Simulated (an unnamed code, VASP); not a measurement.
# Cross-check of Hf between VASP and the unnamed code

One calculation is typed for both programs; each brings its own data sets. How far apart do they land? The cell is taken from a series of runs on this material, whose earlier steps may have relaxed, scaled, displaced or heated it; both programs get it as it stands.

Method: plane waves, with VASP 6.6.1 beside it; PBEsol, in the unnamed code.

## 1. The structure

The structure is monoclinic, space group P2_1/m (No. 11). The conventional cell has a = 3.022 Å, b = 4.934 Å, c = 5.786 Å, α = 90.00°, β = 100.02°, γ = 90.00°. Hf has 11 Hf at 3.02 to 3.33 Å nearest. Hf has 9 Hf at 2.84 to 3.14 Å nearest.

## 2. VASP: single point, PBEsol, pair 1

With cell and atoms fixed, the geometry can't cause a difference; cores, projectors, grids and the points listed under the comparison can.

Lines of VASP's logs that name or quote its potential files are left out.

File INCAR:

```
SYSTEM = Hf
PREC = Accurate
ENCUT = 500
EDIFF = 1E-06
NELM = 120
ISMEAR = 1
SIGMA = 0.2
LREAL = .FALSE.
ALGO = Normal
GGA = PS
NBANDS = 26
LASPH = .TRUE.
LORBIT = 11
LWAVE = .FALSE.
LCHARG = .FALSE.
ISIF = 2
GGA_COMPAT = .FALSE.
KPAR = 2
```

File POSCAR:

```
Hf
1.0
   -1.7446091036      1.7446091036      1.7446091036
    0.0000000000     -3.4892182072      3.4892182072
    5.2338273108      1.7446091036      1.7446091036
Hf
4
Direct
    0.0645982296      1.0000000000      0.9873781781
    0.6854017704      0.5000000000      0.2626218219
    0.4354017704      1.0000000000      0.5126218219
    0.3145982296      0.5000000000      0.7373781781
```

File KPOINTS:

```
Automatic mesh
0
Gamma
14 8 8
0 0 0
```

The projector-augmented-wave data sets are Hf_pv (PBE family, release 64).

Command:

```bash
$ mpirun -np 2 vasp_std
```

Numbers of over 12 decimals in the logs are rounded to 6 here.

The program printed:

```text
[banner, memory and clock lines left out]
running    2 mpi-ranks, on    1 nodes
 distrk:  each k-point on    1 cores,    2 groups
 distr:  one band on    1 cores,    1 groups

 POSCAR found type information on POSCAR Hf
 POSCAR found :  1 types and       4 ions
|                                                                             |
|               ----> ADVICE to this user running VASP <----                  |
|                                                                             |
|     You enforced a specific xc type in the INCAR file but a different       |
|     [... a line on the potential file left out ...]
|     I HOPE YOU KNOW WHAT YOU ARE DOING!                                     |
|                                                                             |

 LDA part: xc-table for (Slater+PW92), standard interpolation
 POSCAR, INCAR and KPOINTS ok, starting setup
 FFT: planning ... GRIDC
 FFT: planning ... GRID_SOFT
 FFT: planning ... GRID
 WAVECAR not read
 entering main loop
       N       E                     dE             d eps       ncg     rms          rms(c)
DAV:   1     0.144710426938E+03    0.14471E+03   -0.21922E+04 15152   0.143E+03
DAV:   2    -0.344985399804E+02   -0.17921E+03   -0.17584E+03 17812   0.340E+02
DAV:   3    -0.427496919893E+02   -0.82512E+01   -0.79662E+01 20284   0.442E+01
DAV:   4    -0.429392102503E+02   -0.18952E+00   -0.18789E+00 18110   0.665E+00
DAV:   5    -0.429426056136E+02   -0.33954E-02   -0.33882E-02 19362   0.788E-01    0.928E+01
DAV:   6    -0.418479491371E+02    0.10947E+01   -0.24831E+00 17810   0.862E+00    0.529E+01
DAV:   7    -0.419061963416E+02   -0.58247E-01   -0.64177E+00 18352   0.114E+01    0.110E+01
DAV:   8    -0.414500543628E+02    0.45614E+00   -0.36339E+00 18800   0.710E+00    0.359E+00
DAV:   9    -0.414465574159E+02    0.34969E-02   -0.16124E-01 17504   0.229E+00    0.114E+00
DAV:  10    -0.414447560208E+02    0.18014E-02   -0.15286E-02 17772   0.662E-01    0.636E-01
DAV:  11    -0.414446393264E+02    0.11669E-03   -0.12481E-03 17964   0.199E-01    0.300E-01
DAV:  12    -0.414446333401E+02    0.59863E-05   -0.12939E-04 19012   0.523E-02    0.152E-01
DAV:  13    -0.414446268842E+02    0.64559E-05   -0.41615E-05 18612   0.458E-02    0.154E-02
DAV:  14    -0.414446276199E+02   -0.73571E-06   -0.71298E-06 14956   0.152E-02
   1 F= -.41444628E+02 E0= -.41445178E+02  d E =0.164978E-02
```

Hardware: 2 MPI ranks of Intel Xeon Platinum 8259CL at 2.50GHz (Skylake/Cascade Lake), shared host.

From OUTCAR (step 2):

```text
ion  position               nearest neighbor table
   1  0.065  0.000  0.987-   4 3.02   4 3.02   3 3.05   3 3.06   3 3.14   2 3.25   2 3.25   2 3.33
                             2 3.33   4 3.49   4 3.49   3 3.86
   2  0.685  0.500  0.263-   3 3.02   3 3.02   4 3.05   4 3.06   4 3.14   1 3.25   1 3.25   1 3.33
                             1 3.33   3 3.49   3 3.49   4 3.86
   3  0.435  0.000  0.513-   4 2.84   4 2.84   2 3.02   2 3.02   1 3.05   1 3.06   1 3.14   2 3.49
                             2 3.49   4 3.69   4 3.69   1 3.86
   4  0.315  0.500  0.737-   3 2.84   3 2.84   1 3.02   1 3.02   2 3.05   2 3.06   2 3.14   1 3.49
                             1 3.49   3 3.69   3 3.69   2 3.86

  LATTYP: Found a simple monoclinic cell.
 ALAT       =     3.0217516068
 B/A-ratio  =     1.6329931619
 C/A-ratio  =     1.9148542155
 COS(beta)  =    -0.1740776560

 Subroutine GETGRP returns: Found  4 space group operations
 (whereof  2 operations were pure point group operations)

The static configuration has the point symmetry C_1h.
 The point group associated with its full space group is C_2h.

 Found    290 irreducible k-points:

   k-points           NKPTS =    290   k-points in BZ     NKDIM =    290   number of bands    NBANDS=     26

   dimension x,y,z NGX =    24 NGY =   36 NGZ =   42
   dimension x,y,z NGXF=    48 NGYF=   72 NGZF=   84

   ENCUT  =  500.0 eV  36.75 Ry    6.06 a.u.   5.51  9.00 10.55*2*pi/ulx,y,z

   NELECT =      40.0000    total number of electrons

 k-points in reciprocal lattice and weights: Automatic mesh
   0.00000000  0.00000000  0.00000000       0.001
   0.07142857  0.00000000 -0.00000000       0.002
   0.14285714  0.00000000 -0.00000000       0.002
   0.21428571  0.00000000  0.00000000       0.002
   0.28571429  0.00000000 -0.00000000       0.002
   0.35714286  0.00000000  0.00000000       0.002
   0.42857143  0.00000000  0.00000000       0.002
   0.50000000  0.00000000 -0.00000000       0.001
   0.00000000  0.12500000  0.00000000       0.002
[...]
0.42857143  0.50000000  0.50000000       0.002
   0.50000000  0.50000000  0.50000000       0.001

 average (electrostatic) potential at core
       1 -36.7562       2 -36.7562       3 -36.4882       4 -36.4882

 E-fermi :   4.8100

 k-point     1 :       0.0000    0.0000    0.0000
  band No.  band energies     occupation
    ...
     16       2.2742      2.00000
     17       4.0067      2.00000
     18       4.0167      2.00000
     19       4.4093      2.01580
     20       4.5704      2.07069
     21       4.9528      0.07065
     22       6.0311     -0.00000
     23       6.0810     -0.00000
     24       6.5991     -0.00000
     25       6.6499     -0.00000
    ...

 k-point     2 :       0.0714    0.0000   -0.0000
  band No.  band energies     occupation
    ...
     16       2.5167      2.00000
     17       3.9759      2.00000
     18       3.9960      2.00000
     19       4.3862      2.01069
     20       4.5579      2.07054
     21       5.1088     -0.05585
     22       5.7962     -0.00000
     23       6.1128     -0.00000
     24       6.5189     -0.00000
     25       6.6247     -0.00000
    ...

 k-point     3 :       0.1429    0.0000   -0.0000
  band No.  band energies     occupation
    ...
     16       3.0202      2.00000
     17       3.8491      2.00000
     18       3.9428      2.00000
     19       4.1543      2.00004
     20       4.7703      1.32887
     21       5.1852     -0.02339
     22       5.5216     -0.00001
     23       6.0640     -0.00000
     24       6.2839     -0.00000
     25       6.8355     -0.00000
    ...

  Total        0.2931354      0.6044386      0.6044386     -0.8349676     -0.4249282     -0.8349678
  in kB        5.5279550     11.3985170     11.3985170    -15.7458395     -8.0133059    -15.7458437
  external PRESSURE =       9.4416630 kB  Pullay stress =       0.0000000 kB

  energy-cutoff  :      500.00
  volume of cell :       84.96
      direct lattice vectors                 reciprocal lattice vectors
    -1.744609104  1.744609104  1.744609104    -0.143298576  0.214947864  0.214947864
     0.000000000 -3.489218207  3.489218207     0.000000000 -0.143298576  0.143298576
     5.233827311  1.744609104  1.744609104     0.143298576  0.071649288  0.071649288

 POSITION                                       TOTAL-FORCE (eV/Angst)
 -----------------------------------------------------------------------------------
      5.05507      1.83529      1.83529         0.379552     -0.110942     -0.110942
      0.17876     -0.09068      3.39854        -0.379552      0.110942      0.110942
      1.92337      1.65393      1.65393         0.344989     -0.241075     -0.241075
      3.31046      0.09068      3.57990        -0.344989      0.241075      0.241075
 -----------------------------------------------------------------------------------
    total drift:                               -0.000000      0.000000      0.000000

  FREE ENERGIE OF THE ION-ELECTRON SYSTEM (eV)
  ---------------------------------------------------
  free  energy   TOTEN  =       -41.4446276199 eV

  energy  without entropy=      -41.4462773955  energy(sigma->0) =      -41.44517755

 total charge
# of ion       s       p       d       tot
------------------------------------------
    1        0.392   6.392   1.602   8.387
    2        0.392   6.392   1.602   8.387
    3        0.408   6.374   1.735   8.518
    4        0.408   6.374   1.735   8.518
--------------------------------------------------
tot          1.600  25.534   6.676  33.810

[... 3 further parts left out ...]
```

Harder data sets than Hf_pv exist (the GW ones), and pressures, volumes and forces can shift noticeably with them.

## 3. The unnamed code: single point, PBEsol, pair 1

The unnamed code runs on its PAW soft_1 files.

The same cell, functional, mesh and smearing now go to the unnamed code, which takes its cutoff from its data sets.

File input.yaml:

```yaml
crystal:
  lattice:
    - [-1.7446091036, 1.7446091036, 1.7446091036]
    - [0.0, -3.4892182072, 3.4892182072]
    - [5.2338273108, 1.7446091036, 1.7446091036]
  atoms:
    - { symbol: Hf, position: [0.0645982296, 0.0, -0.0126218219] }
    - { symbol: Hf, position: [0.6854017704, 0.5, 0.2626218219] }
    - { symbol: Hf, position: [0.4354017704, 0.0, 0.5126218219] }
    - { symbol: Hf, position: [0.3145982296, 0.5, 0.7373781781] }
kpoints:
  mp_grid: { grid: [14, 8, 8] }
hamiltonian:
  xc: pbesol
  pseudopotentials: { kind: paw, paw: { folder: soft_1 }, xc_functional: pbe }
scf:
  occupations: { method: methfessel_paxton, width: 0.2 }
output:
  forces: true
  stress: true
  eigenvalues: true
```

Command:

```bash
$ dft run input.yaml --threads 4 --pin off --max-ram 10240MiB --backend cpu --events-out ev --progress --plain --runs-dir out
```

The program printed:

```text
Engine: dft, aarch64-unknown-linux-gnu
Pseudopotentials: kind: paw
Pseudopotential: Hf, paw, valence charge 26, recommended cutoff 420 eV (normal), soft_1/Hf.paw
Functional definition: PBEsol
  exchange = pbesol_x
  correlation = pbesol_c
Crystal: 4 atoms, lattice volume = 84.960 Å³
Basis set: ecut = 420 eV, 1637 PW (Γ), exchange–correlation on 48×72×80 points (8 copies of the dense FFT grid, shifted against one another)
Bands: 63, of which v1, the nominal top of the filled ones, is band 52 counted from 1 (51 counted from 0)
Symmetry: 4 space group operations
Space group: P21/m (ITA 11), of the structure as read, at distance tolerance 4.4e-5 Å
k-points: 290 of 896
Non-local potential: Hf, projectors of the file, l = 0: 3, l = 1: 2, l = 2: 2, l = 3: 3
PAW form: soft (Blöchl's): semilocal exchange-correlation on the pseudo side does not see the compensation charge
PAW frozen core: Hf, regenerated for the run's functional, and the local potential with it (the file was generated under x = pbe(κ = 0.804, μ = 0.219515), c = pbe(β = 0.066725))
PAW one-centre angular grid: Hf, 590 points (default); XC on 64 Gauss nodes
Initial density: superposition of atomic densities (chi_scale 0.1, normalization cell)
Initial wavefunctions: pseudopotential atomic-orbital guess
Functional: x = pbesol(κ = 0.804, μ = 0.123457), c = pbesol(β = 0.046)
SCF iter   1: F=—  HF=-62395.223457 eV  |F-HF|=—  |Δ(HF+E_count)|=         —  Δρ=3.58e-2  dr2=2.21e0  ethr=3.10e-3  ⟨swp⟩=5.5  Hψ=55655  notcnv=0
preconditioner: auto → Kerker (q_TF=auto, 2.822 Å⁻¹)  [metal: Δε(μ)=0.004 eV  Ē_g=16.637 eV  σ=0.200 eV  W_gap=0.01  n_scr=36 (ndim 8)  ℏωp=39.5 eV  f_vac=0.000  D(μ)=5.37/eV (n_scr^D=60)]
SCF iter   2: F=—  HF=-62394.855853 eV  |F-HF|=—  |Δ(HF+E_count)|=   3.68e-1  S|Δr|=    0.00e0  Δρ=2.11e-2  dr2=6.64e-1  ethr=2.12e-3  ⟨swp⟩=2.0  Hψ=22885  notcnv=0  defer=919
SCF iter   3: F=—  HF=-62394.722145 eV  |F-HF|=—  |Δ(HF+E_count)|=   1.34e-1  S|Δr|=    0.00e0  Δρ=9.16e-3  dr2=9.65e-2  ethr=6.39e-4  ⟨swp⟩=2.2  Hψ=29705  notcnv=0  defer=919
SCF iter   4: F=—  HF=-62394.646055 eV  |F-HF|=—  |Δ(HF+E_count)|=   7.61e-2  S|Δr|=    0.00e0  Δρ=4.02e-3  dr2=1.15e-2  ethr=9.28e-5  ⟨swp⟩=2.0  Hψ=32520  notcnv=0  defer=919
SCF iter   5: F=—  HF=-62394.648606 eV  |F-HF|=—  |Δ(HF+E_count)|=   2.55e-3  S|Δr|=    0.00e0  Δρ=1.05e-3  dr2=1.46e-3  ethr=1.11e-5  ⟨swp⟩=2.0  Hψ=31938  notcnv=0  defer=919
SCF iter   6: F=—  HF=-62394.648397 eV  |F-HF|=—  |Δ(HF+E_count)|=   2.09e-4  S|Δr|=    0.00e0  Δρ=5.19e-4  dr2=4.29e-4  ethr=1.41e-6  ⟨swp⟩=2.3  Hψ=33036  notcnv=0  defer=919
SCF iter   7: F=—  HF=-62394.647990 eV  |F-HF|=—  |Δ(HF+E_count)|=   4.07e-4  S|Δr|=    0.00e0  Δρ=1.76e-4  dr2=2.33e-5  ethr=4.13e-7  ⟨swp⟩=2.3  Hψ=32465  notcnv=0  defer=919
SCF iter   8: F=—  HF=-62394.647989 eV  |F-HF|=—  |Δ(HF+E_count)|=   5.00e-7  S|Δr|=    0.00e0  Δρ=5.66e-5  dr2=2.40e-6  ethr=2.24e-8  ⟨swp⟩=3.1  Hψ=37057  notcnv=0  defer=919
SCF iter   9: F=—  HF=-62394.647989 eV  |F-HF|=—  |Δ(HF+E_count)|=   1.54e-7  S|Δr|=    0.00e0  Δρ=1.29e-5  dr2=1.90e-7  ethr=2.31e-9  ⟨swp⟩=2.7  Hψ=31524  notcnv=0  defer=919
SCF iter  10: F=-62394.647989 eV  HF=-62394.647989 eV  |F-HF|=8.80e-9  |Δ(HF+E_count)|=   3.13e-8  S|Δr|=    0.00e0  Δρ=3.82e-6  dr2=1.16e-8  ethr=9.62e-11  ⟨swp⟩=15.0  Hψ=120974  notcnv=0
SCF 1 converged in 10 iterations: F = -62394.647989 eV  dr2 = 1.16e-8
  greatest PAW one-centre occupation: 0.998 electrons in one spin orbital (limit 2), on the Hf atom at site 1 (counted from 0), in its partial waves of l = 0
SCF converged after 10 iterations
Stability not checked: this state was not tested for a lower state beside it, because cold or Methfessel-Paxton smearing, or corrected tetrahedra, fill the levels in a way that the test cannot read (fill_not_monotonic; see scf.lower_state_search)
Free energy (F): -62394.647989 eV
Harris-Foulkes:  -62394.647989 eV  (|F-HF|=8.80e-9)
Internal energy: -62394.649653 eV  (E = F + TS)
E sigma→0 (E₀):  -62394.648405 eV
Entropy (-TS):   0.001664 eV (0.416 meV/atom)
Fermi energy:    18.751120 eV
--- Per-component energies (eV) ---
  E_band       = 70.164240
  E_kinetic    = 1647.214560
  E_local      = -24822.900283  (includes V_loc(G=0)·N_el)
  E_nonlocal   = 256.809573
  E_hartree    = 12126.952339
  E_xc         = -1061.249984
  E_vxc        = -1022.085649  (∫ρ·V_xc dr)
  E_paw        = -30301.216652  (= ΣΔE_a)
  E_vpaw       = -242.776230  (= ΣTr[D̂ρ^β])
  E_aug_tail   = 0.000380  (compensation charges beyond the density's cutoff)
  E_ewald      = -20245.263810
  E_core_change = 5.004225  (= ΣΔE_core)
  E_smearing   = 0.001664  (= −TS)
  E_closure    = -0.000000  (closes the sum)
  Σ components = -62394.647989   (vs F -62394.647989, Δ=0.00e0)
--- Forces (eV/Å), atoms counted from 1 ---
  atom   1  Hf     0.38889514    -0.10955961    -0.10955961
  atom   2  Hf    -0.38889514     0.10955961     0.10955961
  atom   3  Hf     0.32886597    -0.24066658    -0.24066658
  atom   4  Hf    -0.32886597     0.24066658     0.24066658
  max |Σ_I F_I| component: 5.55e-17 eV/Å
--- Stress (GPa, compression-positive) ---
        0.878633      -1.560220      -1.560220
       -1.560221       1.444977      -0.820008
       -1.560221      -0.820008       1.444977
  P = ⅓ Tr σ = 1.2562 GPa (12.562 kbar)
--- Band table (eV; the first three rows and the last of 290) ---
  k-point 0: bands = [... 48 lower, 17.9464, 17.9560, 18.3444, 18.5064, 18.8877, 19.9593, 20.0198, 20.5249, ... 7 higher]
  k-point 1: bands = [... 48 lower, 17.9185, 18.1267, 18.3391, 18.5770, 18.8027, 19.8735, 19.8865, 20.4475, ... 7 higher]
  k-point 2: bands = [... 48 lower, 18.0276, 18.3611, 18.4186, 18.4333, 18.8193, 19.5119, 19.7176, 20.2191, ... 7 higher]
  k-point 289: bands = [... 48 lower, 17.3207, 17.3207, 18.2306, 18.2306, 19.4568, 19.4568, 20.5471, 20.5471, ... 7 higher]
```

Run time: 21 s. Hardware: 4 threads of Arm Neoverse V2, shared host; peak memory 1.2 GiB.

The run ends at a pressure of 1.26 GPa, with forces up to 0.47 eV/Å.

## 4. Comparison

Known differences besides the potentials themselves: the data sets hold 104 valence electrons in the unnamed code (on its PAW soft_1 files) and 40 in VASP; the cutoff is 420 eV in the unnamed code and 500 eV in VASP; the unnamed code makes its cores anew for this functional, VASP keeps those of its PBE data sets. Total energies have different zeros and are not compared.

Compared:

| quantity | unnamed code | VASP | difference |
| --- | --- | --- | --- |
| pressure (GPa) | 1.26 | 0.94 | +0.31 |

Forces (eV/Å; atoms numbered as in POSCAR):

| atom | unnamed code x, y, z | VASP x, y, z |
| --- | --- | --- |
| Hf1 | 0.389, -0.110, -0.110 | 0.380, -0.111, -0.111 |
| Hf2 | -0.389, 0.110, 0.110 | -0.380, 0.111, 0.111 |
| Hf3 | 0.329, -0.241, -0.241 | 0.345, -0.241, -0.241 |
| Hf4 | -0.329, 0.241, 0.241 | -0.345, 0.241, 0.241 |

The forces differ by 7.6 meV/Å r.m.s., which is 2.9 % of the r.m.s. force of 0.259 eV/Å (both taken over all components).

## 5. The unnamed code: single point, PBEsol, pair 2

A single point takes one fixed geometry, so differences don't come from the geometry; what else differs is listed under the comparison.

The cell is taken from a series of runs on this material, whose earlier steps may have relaxed, scaled, displaced or heated it; both programs get it as it stands.

input.yaml, the sections that differ from step 3:

```yaml
crystal:
  lattice:
    - [-1.7446091036, 1.7446091036, 1.7446091036]
    - [0.0, -3.4892182072, 3.4892182072]
    - [5.2338273108, 1.7446091036, 1.7446091036]
  atoms:
    - { symbol: Hf, position: [0.0939610612, 0.0, -0.0183590136] }
    - { symbol: Hf, position: [0.6560389388, 0.5, 0.2683590136] }
    - { symbol: Hf, position: [0.4060389388, 0.0, 0.5183590136] }
    - { symbol: Hf, position: [0.3439610612, 0.5, 0.7316409864] }
# kpoints, hamiltonian, scf, output: as in step 3
```

The program printed:

```text
[...]
Crystal: 4 atoms, lattice volume = 84.960 Å³
Basis set: ecut = 420 eV, 1637 PW (Γ), exchange–correlation on 48×72×80 points (8 copies of the dense FFT grid, shifted against one another)
Bands: 63, of which v1, the nominal top of the filled ones, is band 52 counted from 1 (51 counted from 0)
Symmetry: 4 space group operations
[...]
k-points: 290 of 896
[...]
k-point 0: bands = [... 48 lower, 17.8960, 17.9391, 18.3351, 18.4993, 19.1022, 19.6592, 20.0291, 20.8132, ... 7 higher]
  k-point 1: bands = [... 48 lower, 17.8956, 18.0810, 18.3331, 18.6096, 18.9691, 19.5974, 19.8835, 20.6963, ... 7 higher]
  k-point 2: bands = [... 48 lower, 18.0169, 18.3617, 18.3696, 18.5616, 18.7956, 19.5135, 19.5256, 20.3976, ... 7 higher]
  k-point 289: bands = [... 48 lower, 17.1952, 17.1952, 18.2837, 18.2837, 19.2146, 19.2146, 20.3707, 20.3707, ... 7 higher]
[key lines of the parts left out:]
SCF converged after 10 iterations
Free energy (F): -62394.568937 eV
Fermi energy:    18.771545 eV
P = ⅓ Tr σ = 2.4623 GPa (24.623 kbar)
```

It took 26 s on 4 threads of Arm Neoverse V2, shared host; peak memory 1.2 GiB.

The run ends at a pressure of 2.46 GPa, with forces up to 0.98 eV/Å.

[end of part 1 of 2]

[Lines on the potential files, build, host, timing and source positions are cut from VASP's logs without a mark.]

[Logs are printed without paths, hosts, clocks, repeated set-up lines and the standing remarks that a program may print on its own settings, such as how far it seeks lower states.]

[Hosts, paths, dates, database ids (printed as entryN), source tags and the programs' standing remarks are cut or masked in the printed files.]

[VASP runs that did not converge can be left out without a line of their own.]
